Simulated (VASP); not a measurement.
# ZrS2: input slips in a phonon run and what they do, part 3 of 3

Aim: see how common mistakes in a phonon run show up, on ZrS2. The starting structure is a computed structure from the Materials Project.

VASP 6.6.1.

Results so far: reference A2u 326.7 cm⁻¹; finite displacements, else as the reference A2u 326.6 cm⁻¹; one-sided displacements A2u 326.1 cm⁻¹; a displacement typed far too large A2u 326.6 cm⁻¹.

### Step 7. Modes with a cutoff far too low

Level of this step: LDA; plane waves and PAW (Zr_sv, S) (VASP).

A slip made on purpose: a cutoff far too low. Against step 2 the input has ENCUT = 140 (also changed: NELM).

Input file INCAR:

```
SYSTEM = ZrS2
PREC = Accurate
ENCUT = 140
EDIFF = 1E-08
NELM = 60
ISMEAR = 0
SIGMA = 0.03
LREAL = .FALSE.
ALGO = Normal
GGA = CA
NBANDS = 18
LORBIT = 11
LWAVE = .FALSE.
LCHARG = .FALSE.
KPAR = 2
IBRION = 8
LEPSILON = .TRUE.
ISIF = 2
```

Input file POSCAR:

```
ZrS2
1.0
    3.5954420484      0.0000000000      0.0000000000
   -1.7977210242      3.1137441517      0.0000000000
    0.0000000000      0.0000000000      5.6479013631
Zr S
1 2
Direct
    0.0000000000      0.0000000000      0.0000000000
    0.3333333333      0.6666666667      0.2572710924
    0.6666666667      0.3333333333      0.7427289076
```

Input file KPOINTS:

```
Automatic mesh
0
Gamma
10 10 6
0 0 0
```

PAW data sets: Zr_sv and S (LDA family, release 64).

Launch:

```console
> mpirun -np 2 vasp_std
```

Output:

```text
[... set-up lines as in an earlier step ...]
 entering main loop
       N       E                     dE             d eps       ncg     rms          rms(c)
DAV:   1     0.328172213853E+02    0.32817E+02   -0.60931E+03  3272   0.465E+02
DAV:   2    -0.235111049240E+02   -0.56328E+02   -0.55021E+02  3488   0.139E+02
DAV:   3    -0.250391704749E+02   -0.15281E+01   -0.15244E+01  3536   0.207E+01
DAV:   4    -0.250519887117E+02   -0.12818E-01   -0.12812E-01  3564   0.186E+00
[...]
DAV:  16    -0.224453113040E+02   -0.78313E-07   -0.31823E-09  1578   0.322E-04    0.431E-04
DAV:  17    -0.224453112717E+02    0.32362E-07   -0.72209E-10  1494   0.148E-04    0.123E-04
DAV:  18    -0.224453112758E+02   -0.41846E-08   -0.13407E-10  1456   0.695E-05
   1 F= -.22445311E+02 E0= -.22445311E+02  d E =-.478174E-25
 Linear response reoptimize wavefunctions to high precision
DAV:   1    -0.224453112736E+02    0.22828E-08   -0.25177E-11  1560   0.277E-05
DAV:   2    -0.224453112735E+02    0.10004E-10   -0.46622E-12  1430   0.111E-05
 Linear response G [H, r] |phi>, progress :
  Direction:   1
[...]
RMM:  15    -0.994086759703E-01    0.19718E-08    0.17481E-08 23746   0.576E-06    0.224E-06
 first order change of Fermi-energy  -0.63691E-06
 force on displaced ion       2 direction 1 :  -6.747   0.001   0.000
 Born effective charge ion    2 direction 1 :  -3.456   0.000  -0.000
 Linear response progress:
  Degree of freedom:   4/  4
       N       E                     dE             d eps       ncg     rms          rms(c)
RMM:   1    -0.125382743672E+00   -0.12538E+00   -0.17935E-02  6470   0.146E+00
RMM:   2    -0.117699359720E+00    0.76834E-02   -0.69821E-03  5091   0.372E-01    0.272E-01
RMM:   3    -0.117885783024E+00   -0.18642E-03   -0.87027E-04  4877   0.127E-01    0.149E-01
RMM:   4    -0.118083129625E+00   -0.19735E-03   -0.22926E-04  5463   0.565E-02    0.672E-02
[...]
RMM:  13    -0.118241200395E+00   -0.15813E-07   -0.54553E-09  6141   0.176E-05    0.510E-06
RMM:  14    -0.118241228416E+00   -0.28021E-07    0.23529E-08  5622   0.916E-06    0.180E-06
RMM:  15    -0.118241223018E+00    0.53975E-08   -0.60317E-09  5013   0.564E-06    0.125E-06
 first order change of Fermi-energy  -0.99640E-01
 force on displaced ion       2 direction 3 :   0.000   0.000 -12.723
 Born effective charge ion    2 direction 3 :   0.000   0.000  -0.931
 Born effective charges drift removed
 Linear response finished
```

Run time: 1.9 min. Hardware: 2 MPI ranks of AMD EPYC 9R45, shared host; peak memory 0.42 GiB.

OUTCAR, selected parts (step 7):

```text
  Total      -37.0199600    -37.0199600    -37.1351347      0.0000000      0.0000000      0.0000000
  in kB     -938.0461530   -938.0461529   -940.9645548      0.0000000      0.0000000      0.0000000
  external PRESSURE =    -939.0189536 kB  Pullay stress =       0.0000000 kB

 POSITION                                       TOTAL-FORCE (eV/Angst)
 -----------------------------------------------------------------------------------
      0.00000      0.00000      0.00000        -0.000000     -0.000000     -0.000000
     -0.00000      2.07583      1.45304         0.000000     -0.000000     -0.284045
      1.79772      1.03791      4.19486        -0.000000      0.000000      0.284045
 -----------------------------------------------------------------------------------
    total drift:                                0.000000      0.000000      0.000000

 MACROSCOPIC STATIC DIELECTRIC TENSOR (including local field effects in DFT)
 ------------------------------------------------------
          13.373013    -0.000000     0.000000
           0.000000    13.373013    -0.000000
           0.000000     0.000000     7.641601
 ------------------------------------------------------

 MACROSCOPIC STATIC DIELECTRIC TENSOR IONIC CONTRIBUTION
 ------------------------------------------------------
          26.275263    -0.000000    -0.000000
          -0.000000    26.275263    -0.000000
          -0.000000    -0.000000     1.489619
 ------------------------------------------------------

[... 1 part as in an earlier step ...]

[... 1 further part left out ...]
```

The log as kept lacks single lines of electronic cycles.

With a cutoff far too low the modes are A2u 373.6, A1g 365.8, Eg 289.5, Eu 228.8 cm⁻¹; the largest shift is +63.0 cm⁻¹, in Eu, from the reference.

### Step 8. All runs side by side

| run | ended | A2u | A1g | Eg | Eu | method | core minutes |
| --- | --- | --- | --- | --- | --- | --- | --- |
| reference | converged | 326.7 | 321.0 | 255.0 | 165.8 | perturbation theory | 30.7 |
| finite displacements, else as the reference | converged | 326.6 | 321.1 | 255.0 | 164.6 | finite displacements | 8.64 |
| perturbation theory asked for with a meta-GGA | stopped by VASP | - | - | - | - | perturbation theory | 4.27 |
| one-sided displacements | converged | 326.1 | 320.5 | 255.0 | 164.5 | finite displacements | 4.7 |
| a displacement typed far too large | converged | 326.6 | 321.1 | 255.0 | 164.6 | finite displacements | 8.2 |
| a cutoff far too low | converged | 373.6 | 365.8 | 289.5 | 228.8 | perturbation theory | 3.83 |

Modes are in cm⁻¹, degenerate ones as one, matched between runs by symmetry and order. A number in brackets counts the listed modes of one symmetry from the lowest. The symmetry labels come from an automatic analysis and can be wrong where levels nearly coincide. Core minutes are wall time times ranks of the run shown, on a shared host.

### Step 9. Results

```json
{
 "A2u, reference": "326.7 cm⁻¹",
 "Eu, reference": "165.8 cm⁻¹",
 "A2u, finite displacements, else as the reference": "326.6 cm⁻¹",
 "Eu, finite displacements, else as the reference": "164.6 cm⁻¹",
 "A2u, one-sided displacements": "326.1 cm⁻¹",
 "Eu, one-sided displacements": "164.5 cm⁻¹",
 "A2u, a displacement typed far too large": "326.6 cm⁻¹",
 "Eu, a displacement typed far too large": "164.6 cm⁻¹",
 "A2u, a cutoff far too low": "373.6 cm⁻¹",
 "Eu, a cutoff far too low": "228.8 cm⁻¹",
 "run with perturbation theory asked for with a meta-GGA": "stopped by VASP"
}
```

What this shows: VASP stopped by itself in the run with perturbation theory asked for with a meta-GGA. Finished, but with signs in the output that stand out against the reference: a cutoff far too low, with modes off by up to +63 cm⁻¹, in Eu (signs: a pressure of -93.9 GPa on the undisplaced cell and forces of up to 0.28 eV/Å on the undisplaced atoms). Little came of one-sided displacements in this material. The displacement typed far too large never took effect: VASP put its default in its place. Runs with finite displacements are held against the sound run of that kind. The reference (perturbation theory) and the sound run with finite displacements differ by -1.2 cm⁻¹ in Eu themselves, and which lies nearer isn't tested. The dielectric constants and Born charges in the logs aren't compared here; at a small gap they can be far off, and in a run without a gap they mean nothing. The frequencies are harmonic, and the splitting of polar modes by their long-range field is left out. Further runs on this material are not shown.

[Lines on the potential files, build, host, timing and source positions are cut from VASP's logs without a mark.]

[Logs are printed without paths, hosts, clocks, repeated set-up lines and the standing remarks that a program may print on its own settings, such as how far it seeks lower states.]

[Hosts, paths, dates, database ids (printed as entryN), source tags and the programs' standing remarks are cut or masked in the printed files.]
